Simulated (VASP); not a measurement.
## A VASP study of InNi2SbO6 (PBEsol + U): structure first, properties next

Wanted: the relaxed cell of InNi2SbO6 and its properties. The steps: full relaxation (PBEsol + U), second relaxation, density, ELF and potential (PBEsol + U), bands along the symmetry lines (PBEsol + U), density of states (PBEsol + U), vibrations at Γ (PBEsol + U), volume scan with PBEsol + U, fit for PBEsol + U, optical spectrum (PBEsol + U) and total energy, forces and stress (PBEsol + U) with a changed input. The start is a computed cell from the Materials Project.

Program: VASP 6.6.1. Level of theory: PBEsol, DFT+U (Ni d 5 eV), spin-polarised from an antiferromagnetic start; plane waves and PAW (In_d, Ni, Sb, O). Results are calculated unless marked as measured.

**What experiment says.**

For Ni2InSbO6, trigonal corundum-related Ni3TeO6 type (solid state reaction powder, 1.7 K), “Spin and Dipole Ordering in Ni2InSbO6 and Ni2ScSbO6 with corundum-related structure” (2013, arxiv:1304.0474) gives, by neutron powder diffraction: moment of Ni (ordered Ni moment, helical model, equal on both Ni sites) 1.89 ± 0.05 μB [refined within an incommensurate spiral model; moment direction in the basal plane not …].

Report form: the programs' logs are mostly left out.

## Step 1: Starting point

Before any relaxation, the start is as follows. Symmetry: R3, No. 146, trigonal system. Conventional cell: a = 5.286 Å, b = 5.286 Å, c = 14.240 Å, α = 90.00°, β = 90.00°, γ = 120.00°. Nearest to In lie 6 O at 2.13 to 2.29 Å. Ni has 6 O at 2.05 to 2.15 Å nearest. Ni has 6 O at 2.08 to 2.16 Å nearest. Nearest to Sb lie 6 O at 2.00 to 2.06 Å. O has 1 Sb at 2.00 Å and 2 Ni at 2.08 to 2.15 Å and 1 In at 2.29 Å nearest. Nearest to O lie 2 Ni at 2.05 to 2.16 Å and 1 Sb at 2.06 Å and 1 In at 2.13 Å. Farther neighbours and most contacts between anions are not listed.

Structure file:

```xyz
10
Lattice="2.6432 1.5260 4.7467 -2.6432 1.5260 4.7467 0.0000 -3.0521 4.7467" Properties=species:S:1:pos:R:3 pbc="T T T"
In    0.0000    0.0000    2.9289
Ni    0.0000    0.0000   14.2168
Ni    0.0000    0.0000    7.0228
Sb    0.0000    0.0000    9.9103
O     1.8571    0.0680    6.0909
O    -0.8696   -1.6423    6.0909
O    -0.9875    1.5742    6.0909
O    -1.5349   -0.0688    8.5442
O     0.7078    1.3637    8.5442
O     0.8271   -1.2949    8.5442
```

## Step 2: Full relaxation (PBEsol + U)

The start need not lie at this functional's minimum. ISIF = 3 frees volume, shape and positions, and EDIFFG sets the threshold on forces and stress at which the search stops. PBEsol restores the gradient expansion of exchange and is tuned for the cells of solids. A Hubbard U penalises fractional filling of the localised shell, which semilocal functionals favour.

INCAR reads:

```
SYSTEM = InNi2SbO6
PREC = Accurate
ENCUT = 520
EDIFF = 1E-06
NELM = 100
ISMEAR = 0
SIGMA = 0.05
LREAL = .FALSE.
ALGO = Normal
GGA = PS
NBANDS = 52
ISPIN = 2
MAGMOM = 0 1 -1 0 0 0 0 0 0 0
LDAU = .TRUE.
LDAUTYPE = 2
LDAUL = -1 2 -1 -1
LDAUU = 0 5 0 0
LDAUJ = 0 0 0 0
LDAUPRINT = 1
LASPH = .TRUE.
LMAXMIX = 4
LORBIT = 11
LWAVE = .FALSE.
LCHARG = .FALSE.
KPAR = 8
IBRION = 2
NSW = 60
ISIF = 3
EDIFFG = -0.01
```

POSCAR reads:

```
InNi2SbO6
1.0
    2.6431540372      1.5260256949      4.7466677741
   -2.6431540372      1.5260256949      4.7466677741
    0.0000000000     -3.0520513898      4.7466677741
In Ni Sb O
1 2 1 6
Direct
    0.2056830000      0.2056830000      0.2056830000
    0.9983680000      0.9983680000      0.9983680000
    0.4931743300      0.4931743300      0.4931743300
    0.6959510000      0.6959510000      0.6959510000
    0.7864580000      0.0838620000      0.4128670000
    0.0838620000      0.4128670000      0.7864580000
    0.4128670000      0.7864580000      0.0838620000
    0.3021400000      0.8828500000      0.6150450000
    0.8828500000      0.6150450000      0.3021400000
    0.6150450000      0.3021400000      0.8828500000
```

KPOINTS reads:

```
Automatic mesh
0
Gamma
6 6 6
0 0 0
```

The projector-augmented-wave data sets are In_d, Ni, Sb and O (PBE family, release 64).

Launch:

```sh
$ mpirun -np 8 vasp_std
```

Wall time 5.8 min (8 MPI ranks of Intel Xeon 6975P-C (Granite Rapids), shared host); peak memory 4.8 GiB; 47 min of CPU time.

The magnetic state follows from one typed start and may not be the lowest. The gap is read on the k-mesh alone, so it is an upper bound where the band edges lie off the mesh, and a coarse mesh can show a gap where there is none. The PAW data sets were made with PBE, which is usual practice but a small mismatch for other functionals. The run keeps the 3 symmetry operations of its start, so it cannot find a distortion of lower symmetry.

The steps of the relaxation:

```tsv
step	energy less that of the first step (eV)	largest force (eV/Å)	pressure (GPa)	volume (Å³)
1	0.0000	0.1808	-7.85	114.87
2	-0.0455	0.5746	7.88	105.77
3	-0.1356	0.3384	0.20	109.71
4	-0.1556	0.1721	0.11	109.31
5	-0.1571	0.1921	0.13	109.17
6	-0.1638	0.1029	-0.11	109.18
7	-0.1644	0.1717	-0.17	109.18
8	-0.1658	0.1051	0.10	109.00
9	-0.1659	0.0523	0.03	109.04
10	-0.1662	0.0137	0.01	109.05
11	-0.1662	0.0119	0.00	109.05
12	-0.1662	0.0066	-0.01	109.06
```

```tsv
conventional cell, symmetrised	before	after	change
a (Å)	5.286	5.198	-1.7 %
b (Å)	5.286	5.198	-1.7 %
c (Å)	14.240	13.981	-1.8 %
volume (Å³/atom)	11.49	10.91	-5.1 %
```

The atoms that moved most (Å, as changes of fractional coordinates times the final cell):

```tsv
atom	dx	dy	dz	length
O10	0.031	0.013	-0.014	0.036
O9	-0.027	0.020	-0.014	0.036
O8	-0.004	-0.033	-0.014	0.036
O6	0.032	0.015	-0.006	0.036
O5	-0.029	0.020	-0.006	0.036
O7	-0.003	-0.035	-0.006	0.036
Ni3	0.000	0.000	0.018	0.018
Ni2	0.000	0.000	0.017	0.017
```

Final coordinates:

```cif
data_structure
_symmetry_space_group_name_H-M 'P 1'
_symmetry_Int_Tables_number 1
_cell_length_a 5.5430
_cell_length_b 5.5430
_cell_length_c 5.5430
_cell_angle_alpha 55.926
_cell_angle_beta 55.926
_cell_angle_gamma 55.926
_cell_volume 109.06
loop_
_atom_site_label
_atom_site_type_symbol
_atom_site_fract_x
_atom_site_fract_y
_atom_site_fract_z
_atom_site_occupancy
In1 In 0.20650 0.20650 0.20650 1
Ni2 Ni 0.99960 0.99960 0.99960 1
Ni3 Ni 0.49450 0.49450 0.49450 1
Sb4 Sb 0.69668 0.69668 0.69668 1
O5 O 0.78277 0.09126 0.40797 1
O6 O 0.09126 0.40797 0.78277 1
O7 O 0.40797 0.78277 0.09126 1
O8 O 0.29664 0.87903 0.62144 1
O9 O 0.87903 0.62144 0.29664 1
O10 O 0.62144 0.29664 0.87903 1
```

This step gave:

```yaml
electrons: 74
bands: 52
irreducible_k_points: 40
symmetry_operations: 3
free_energy_toten: -60.4561 eV
fermi_energy: 6.191 eV
pressure: -0.01140 GPa
metallic_judged_on_the_points_sampled: no
valence_top_at_k: -0.3333, 0.1667, 0
conduction_bottom_at_k: 0, 0, 0
least_direct_gap_at_k: 0, 0, 0
scf_cycles_over_all_ionic_steps: 111
gap_on_the_k_mesh: 1.578 eV
least_direct_gap_on_the_k_mesh: 1.676 eV
```

Spin moment in the PAW sphere by atom:

```tsv
atom	spin moment in the PAW sphere (μB)
In1	0.00
Ni2	1.70
Ni3	-1.71
Sb4	0.00
O5	0.01
O6	0.01
O7	0.01
O8	0.00
O9	0.00
O10	0.00
```

It ends with a largest force of 0.007 eV/Å and a pressure of -0.01 GPa.

## Step 3: Second relaxation

The basis stayed that of the start cell while the cell moved. A rerun from the cell reached resets it; the error of the finite cutoff stays.

INCAR is that of step 2.

POSCAR reads:

```
InNi2SbO6
1.0
    2.5991060350      1.5006419776      4.6602525691
   -2.5991470921      1.5005708647      4.6602525691
    0.0000410571     -3.0012128423      4.6602525691
In Ni Sb O
1 2 1 6
Direct
    0.2065022235      0.2065022235      0.2065022235
    0.9995977795      0.9995977795      0.9995977795
    0.4944975019      0.4944975019      0.4944975019
    0.6966819362      0.6966819362      0.6966819362
    0.7827743529      0.0912585939      0.4079672835
    0.0912585939      0.4079672835      0.7827743529
    0.4079672835      0.7827743529      0.0912585939
    0.2966428013      0.8790321600      0.6214436973
    0.8790321600      0.6214436973      0.2966428013
    0.6214436973      0.2966428013      0.8790321600
```

KPOINTS is that of step 2.

Launch:

```sh
$ mpirun -np 8 vasp_std
```

Wall time 63 s (8 MPI ranks); peak memory 4.5 GiB.

Little changed from the start: no atom moved by 0.005 Å and no cell edge by 0.1 %.

Numbers from this step:

| Property | Result |
| --- | --- |
| free energy (TOTEN) | -60.4481 eV |
| Fermi energy | 6.196 eV |
| pressure | -0.01006 GPa |
| SCF cycles over all ionic steps | 22 |

It ends with a largest force of 0.007 eV/Å and a pressure of -0.01 GPa. The volume moved by under 0.01 %: the run met its threshold at the first step.

## Step 4: Density, ELF and potential (PBEsol + U)

A single point on the relaxed cell gives a clean self-consistent state, with density, ELF and potential written out.

Edit INCAR of step 3 so:

```diff
@@ -23,7 +23,5 @@
 LWAVE = .FALSE.
-LCHARG = .FALSE.
-KPAR = 8
-IBRION = 2
-NSW = 60
-ISIF = 3
-EDIFFG = -0.01
+LCHARG = .TRUE.
+ISIF = 2
+LELF = .TRUE.
+LVHAR = .TRUE.
```

POSCAR is that of step 3.

KPOINTS is that of step 3.

Launch:

```sh
$ mpirun -np 8 vasp_std
```

Elapsed: 61 s, on 8 MPI ranks; peak memory 1.8 GiB.

With spin, VASP writes an ELF for each channel.

This step gave:

```yaml
scf_cycles: 22
bands: 56
fermi_energy: 6.129 eV
pressure: -0.009893 GPa
```

Valence electrons inside each PAW sphere by angular momentum. Sphere charges, by row:

```tsv
atom	s (e)	p (e)	d (e)	tot (e)
In1	0.641	0.655	10.07	11.37
Ni2	0.364	0.477	8.27	9.112
Ni3	0.351	0.449	8.245	9.045
Sb4	0.955	1.049	0.271	2.275
O5	1.561	3.445	0	5.006
O6	1.561	3.445	0	5.006
O7	1.561	3.445	0	5.006
O8	1.56	3.461	0	5.021
O9	1.56	3.461	0	5.021
O10	1.56	3.461	0	5.021
```

Spin density in the ac plane of the conventional cell at fractional y = 0.000, with atoms of In and Ni and Sb and O within 0.2 Å of it.

Ten even steps from '_' (-2.4 e/Å³) to '@' (2.1 e/Å³), each cell a mean:
```
%%##++++++++++++++++++++++##
++++++++++++++++++++++++++++
++++++++++++++++++++++++++++
++++++++++++++++++++++++++++
++++++++++++++++++++++++++++
++++++++++++++++++++++++++++
++++++++++++++++++++++++++++
++++++++++++++++++++++++++++
++++++++++++++++++++++++++++
++++++++++++++++++++++++++++
====++++++++++++++++++++++==
__::++++++++++++++++++++==..
--==++++++++++++++++++++==::
++++++++++++++++++++++++++++
++++++++++++++++++++++++++++
++++++++++++++++++++++++++++
++++++++++++++++++++++++++++
++++++++++++++++++++++++++++
++++++++++++++++++++++++++++
++++++++++++++++++++++++++++
++++++++++++++++++++++++++++
++++++++++++++++++++++++++++
++++++++++++++++++++++++++++
@@**++++++++++++++++++++**@@
```
Columns run along a (5.2 Å), rows up along c (14.0 Å), edges of the conventional cell, whose origin can differ from the input's. Atoms in or near the plane, at fractional coordinates: In at (0.00, 0.79), Ni at (0.00, 0.00), Ni at (0.00, 0.51), Sb at (0.00, 0.30), O at (0.35, 0.24), O at (0.31, 0.91), O at (0.34, 0.57), O at (0.64, 0.73), O at (0.72, 0.40).

ELF of up spins in the ac plane of the conventional cell at fractional y = 0.000, with atoms of In and Ni and Sb and O within 0.2 Å of it. It is the smooth field of the valence electrons, not physical close to the nuclei.

Ten even steps from '_' (0.01) to '@' (0.81), each cell a mean:
```
__..::==**++--............__
....**@@%%@@%%--________....
..::##@@##@@%%==__________..
..::--**%%##==..______..::::
____::........--++++--::..__
__..::..____++@@@@@@%%==::__
::::..____..++@@%%%%@@**::::
____________::++##%%##--..__
____::==****--......________
....**@@@@%%%%++..________..
::..++@@%%%%@@**..____..::::
____::++##%%**--______::::__
....::..........::++++--____
::....________==%%@@@@@@==::
::....______..++@@%%##@@##::
++++--..______::++%%%%%%##**
**##++++****==..__..::==##**
######@@%%@@@@++____..--++##
====##@@%%%%@@++..____..::==
__..--**%%##++..____________
________......::==++==::____
____________::##@@@@@@##::__
......______--%%@@%%@@##::..
____....____..++##%%**::..__
```
Columns run along a (5.2 Å), rows up along c (14.0 Å), edges of the conventional cell, whose origin can differ from the input's. Atoms in or near the plane, at fractional coordinates: In at (0.00, 0.79), Ni at (0.00, 0.00), Ni at (0.00, 0.51), Sb at (0.00, 0.30), O at (0.35, 0.24), O at (0.31, 0.91), O at (0.34, 0.57), O at (0.64, 0.73), O at (0.72, 0.40).

Electrostatic potential energy in the ac plane of the conventional cell at fractional y = 0.000, with atoms of In and Ni and Sb and O within 0.2 Å of it. With pseudopotentials it is smooth inside the atoms' cores, unlike the true potential.

Values in eV, 24 rows by 14 columns, each cell a mean:
```
-62 -36  -7   1   1   2   2   2   3   3   3  -1 -19 -54
 -6  -3  -1 -24 -41 -30  -3   3   3   4   4   3   0  -5
 -1   0  -1 -33 -46 -39  -4   4   4   4   4   3   2   0
-40 -25  -6  -1  -4   0   4   5   5   4   3  -1 -16 -35
-81 -68 -28  -1   3   5   5   5   4   3   1 -12 -52 -79
-74 -57 -21  -1   3   5   5  -5 -29 -31  -9  -9 -41 -70
-17  -9  -1   3   4   4   3 -16 -48 -49 -18   0  -4 -15
  3   3   4   5   4   3   2   0  -6  -6   2   5   4   3
  5   5   5   5   2   1   1   1   2   3   5   5   5   5
  3   4   4  -7 -37 -39 -14   1   3   4   5   5   4   3
-25 -12  -2 -14 -45 -46 -18   3   4   4   4   2  -6 -20
-79 -51 -10   1  -2  -2   3   4   4   4   3  -3 -28 -73
-54 -29  -5   3   4   4   3   3   3   3   2  -1 -17 -47
 -4  -1   2   4   4   4   3   3  -5 -29 -34 -11  -1  -3
 -7  -3   1   3   4   4   4   3 -12 -46 -49 -26  -3  -6
-61 -44 -14  -1   3   4   5   4   3  -5  -9  -9 -30 -56
-81 -76 -36  -5   1   2   4   5   5   4   0 -17 -63 -81
-70 -53 -19 -15 -38 -36  -9   4   5   4   1  -8 -38 -66
-11  -5  -1 -16 -46 -45 -16   3   4   4   4   1  -3  -9
  3   4   5   4  -2  -2   1   3   3   4   5   5   4   3
  5   5   5   5   5   3   2   2   2   3   5   5   5   5
  4   4   5   5   5   4   3   0 -17 -31 -15   3   5   4
-17  -8   1   4   4   4   4  -1 -33 -49 -32  -2  -4 -14
-76 -46  -9   2   4   4   3   3  -1  -5  -1  -3 -27 -69
```
Columns run along a (5.2 Å; values clipped at the 3rd and 97th percentile), rows up along c (14.0 Å), edges of the conventional cell, whose origin can differ from the input's. Atoms in or near the plane, at fractional coordinates: In at (0.00, 0.79), Ni at (0.00, 0.00), Ni at (0.00, 0.51), Sb at (0.00, 0.30), O at (0.35, 0.24), O at (0.31, 0.91), O at (0.34, 0.57), O at (0.64, 0.73), O at (0.72, 0.40).

In this run the pressure is -0.01 GPa, small enough to go on; single stress components reach 0.03 GPa.

## Step 5: Bands along the symmetry lines (PBEsol + U)

Levels along the symmetry lines show where the bands peak and cross; KPOINTS_OPT computes them in the converged potential.

Edit INCAR of step 4 so:

```diff
@@ -10,5 +10,5 @@
 GGA = PS
-NBANDS = 52
+NBANDS = 67
 ISPIN = 2
-MAGMOM = 0 1 -1 0 0 0 0 0 0 0
+MAGMOM = 0.003 1.701 -1.707 -0.003 0.005 0.005 0.005 -0.004 -0.004 -0.004
 LDAU = .TRUE.
@@ -23,5 +23,3 @@
 LWAVE = .FALSE.
-LCHARG = .TRUE.
-ISIF = 2
-LELF = .TRUE.
-LVHAR = .TRUE.
+LCHARG = .FALSE.
+KPAR = 8
```

POSCAR is that of step 4.

KPOINTS is that of step 4.

KPOINTS_OPT reads:

```
Line mode
12
Line-mode
Reciprocal
  0.00000000   0.00000000   0.00000000 GAMMA
  0.50000000   0.00000000   0.00000000 L

  0.50000000   0.00000000   0.00000000 L
  0.50000000   0.23578980  -0.23578980 B1

  0.76421020   0.50000000   0.23578980 B
  0.50000000   0.50000000   0.50000000 Z

  0.50000000   0.50000000   0.50000000 Z
  0.00000000   0.00000000   0.00000000 GAMMA

  0.00000000   0.00000000   0.00000000 GAMMA
  0.36789490   0.00000000  -0.36789490 X

  0.63210510   0.36789490   0.00000000 Q
  0.50000000   0.50000000   0.00000000 F

  0.50000000   0.50000000   0.00000000 F
  0.63210510   0.63210510   0.23578980 P1

  0.63210510   0.63210510   0.23578980 P1
  0.50000000   0.50000000   0.50000000 Z

  0.50000000   0.00000000   0.00000000 L
  0.76421020   0.36789490   0.36789490 P
```

Launch:

```sh
$ mpirun -np 8 vasp_std
```

Run time: 2.5 min. Hardware: 8 MPI ranks; peak memory 7 GiB.

Spin-orbit coupling is off here; it can split and shift levels that hold much weight on In and Sb by tenths of an eV or more.

Numbers from this step:

```yaml
bands: 67
fermi_energy: 6.128 eV
pressure: -0.01093 GPa
least_gap_on_mesh_and_path: 1.578 eV
least_direct_gap_on_mesh_and_path: 1.676 eV
```

Spin up. The electronic bands at the labelled points (eV, zero at the valence-band top; v1 is the highest filled band, c1 the lowest empty one):

```tsv
point	v4	v3	v2	v1	c1	c2	c3	c4
Γ	-0.81	-0.75	-0.10	-0.10	1.58	3.91	3.91	5.15
0.55 of the way	-1.04	-0.87	-0.25	-0.03	2.77	3.82	3.92	5.29
L	-1.03	-0.96	-0.30	0.00	3.38	3.76	4.15	4.87
0.45 of the way	-0.97	-0.82	-0.32	-0.02	3.49	3.75	4.15	4.96
B1	-0.91	-0.81	-0.31	-0.08	3.57	3.77	4.28	5.29
jump to B	-0.91	-0.81	-0.31	-0.08	3.57	3.77	4.28	5.29
0.55 of the way	-0.96	-0.84	-0.29	-0.05	3.48	3.76	4.20	5.07
Z	-0.90	-0.90	-0.03	-0.03	3.74	3.75	3.75	4.71
0.45 of the way	-0.93	-0.82	-0.06	-0.03	2.74	3.75	3.91	5.09
Γ	-0.81	-0.75	-0.10	-0.10	1.58	3.91	3.91	5.15
0.45 of the way	-1.01	-0.76	-0.34	-0.02	2.79	3.83	3.90	5.32
X	-0.89	-0.80	-0.27	-0.09	3.55	3.78	4.23	5.20
jump to Q	-0.89	-0.80	-0.27	-0.09	3.55	3.78	4.23	5.20
0.45 of the way	-0.94	-0.77	-0.35	-0.10	3.49	3.83	4.25	5.45
F	-1.07	-0.70	-0.41	-0.11	3.46	3.85	4.26	5.62
0.45 of the way	-1.04	-0.71	-0.41	-0.11	3.48	3.83	4.27	5.57
P1	-1.03	-0.74	-0.40	-0.09	3.52	3.76	4.32	5.39
0.45 of the way	-0.96	-0.84	-0.30	-0.06	3.47	3.76	4.22	5.09
Z	-0.90	-0.90	-0.03	-0.03	3.74	3.75	3.75	4.71
jump to L	-1.03	-0.96	-0.30	0.00	3.38	3.76	4.15	4.87
0.45 of the way	-1.04	-0.81	-0.33	-0.04	3.47	3.73	4.20	5.00
P	-1.03	-0.74	-0.40	-0.09	3.52	3.76	4.32	5.39
```

Of the projections kept (In, Ni, Sb, O), the largest for each band there, as a share of the weight inside these atoms' spheres; weight between the spheres isn't counted:

```tsv
point	v4	v3	v2	v1	c1	c2	c3	c4
Γ	O 0.85	O 0.70	O 0.59	O 0.59	O 0.53	Ni 0.84	Ni 0.84	O 0.46
L	O 0.68	O 0.64	O 0.66	O 0.64	Ni 0.56	Ni 0.71	Ni 0.49	O 0.42
B1	O 0.63	O 0.63	O 0.65	O 0.64	Ni 0.69	Ni 0.81	O 0.46	In 0.45
B	O 0.63	O 0.63	O 0.65	O 0.64	Ni 0.69	Ni 0.81	O 0.46	In 0.45
Z	O 0.52	O 0.52	O 0.68	O 0.68	O 0.60	Ni 0.87	Ni 0.87	O 0.51
Γ	O 0.85	O 0.70	O 0.59	O 0.59	O 0.53	Ni 0.84	Ni 0.84	O 0.46
```

Spin down. The electronic bands at the labelled points (eV, zero at the valence-band top; v1 is the highest filled band, c1 the lowest empty one):

```tsv
point	v4	v3	v2	v1	c1	c2	c3	c4
Γ	-0.87	-0.87	-0.21	-0.21	1.58	4.17	4.17	5.15
0.55 of the way	-1.04	-0.85	-0.38	-0.09	2.83	4.00	4.12	5.30
L	-1.17	-0.94	-0.45	-0.04	3.51	4.02	4.19	4.82
0.45 of the way	-0.98	-0.80	-0.46	-0.05	3.59	4.06	4.20	4.89
B1	-0.90	-0.61	-0.50	-0.20	3.79	4.02	4.27	5.27
jump to B	-0.90	-0.61	-0.50	-0.20	3.79	4.02	4.27	5.27
0.55 of the way	-0.96	-0.87	-0.49	-0.27	3.79	4.02	4.13	5.15
Z	-0.88	-0.88	-0.26	-0.26	3.74	4.07	4.07	4.72
0.45 of the way	-0.92	-0.73	-0.24	-0.19	2.75	4.09	4.14	5.09
Γ	-0.87	-0.87	-0.21	-0.21	1.58	4.17	4.17	5.15
0.45 of the way	-1.05	-0.78	-0.36	-0.10	2.84	4.00	4.12	5.33
X	-0.83	-0.73	-0.48	-0.15	3.74	4.05	4.22	5.16
jump to Q	-0.83	-0.73	-0.48	-0.15	3.74	4.05	4.22	5.16
0.45 of the way	-0.83	-0.70	-0.49	-0.24	3.80	4.04	4.18	5.45
F	-0.87	-0.69	-0.45	-0.33	3.84	4.00	4.15	5.65
0.45 of the way	-0.88	-0.66	-0.47	-0.32	3.85	3.98	4.18	5.60
P1	-0.97	-0.64	-0.51	-0.27	3.84	3.97	4.25	5.42
0.45 of the way	-0.97	-0.85	-0.50	-0.26	3.80	4.01	4.15	5.17
Z	-0.88	-0.88	-0.26	-0.26	3.74	4.07	4.07	4.72
jump to L	-1.17	-0.94	-0.45	-0.04	3.51	4.02	4.19	4.82
0.45 of the way	-1.15	-0.85	-0.40	-0.12	3.62	3.99	4.22	4.97
P	-0.97	-0.64	-0.51	-0.27	3.84	3.97	4.25	5.42
```

Of the projections kept (In, Ni, Sb, O), the largest for each band there, as a share of the weight inside these atoms' spheres; weight between the spheres isn't counted:

```tsv
point	v4	v3	v2	v1	c1	c2	c3	c4
Γ	O 0.86	O 0.80	O 0.59	O 0.59	O 0.53	Ni 0.84	Ni 0.84	O 0.45
L	O 0.63	O 0.63	O 0.59	O 0.64	Ni 0.43	Ni 0.78	Ni 0.54	O 0.42
B1	O 0.62	O 0.60	O 0.64	O 0.60	Ni 0.63	Ni 0.80	O 0.41	In 0.45
B	O 0.62	O 0.60	O 0.64	O 0.60	Ni 0.63	Ni 0.80	O 0.41	In 0.45
Z	O 0.66	O 0.66	O 0.64	O 0.64	O 0.60	Ni 0.86	Ni 0.86	O 0.51
Γ	O 0.86	O 0.80	O 0.59	O 0.59	O 0.53	Ni 0.84	Ni 0.84	O 0.45
```

The path finds the gap of the mesh within 0.02 eV, so the mesh comes close to both band edges.

(Part 1 of 2 ends here.)

[Lines on the potential files, build, host, timing and source positions are cut from VASP's logs without a mark.]

[Logs are printed without paths, hosts, clocks, repeated set-up lines and the standing remarks that a program may print on its own settings, such as how far it seeks lower states.]

[Hosts, paths, dates, database ids (printed as entryN), source tags and the programs' standing remarks are cut or masked in the printed files.]

[A measured line is paired with the nearest computed mode of its activity, which favours agreement.]

[In band tables of VASP the shares of atoms and orbitals are scaled to a sum of 1 inside the atoms' spheres.]
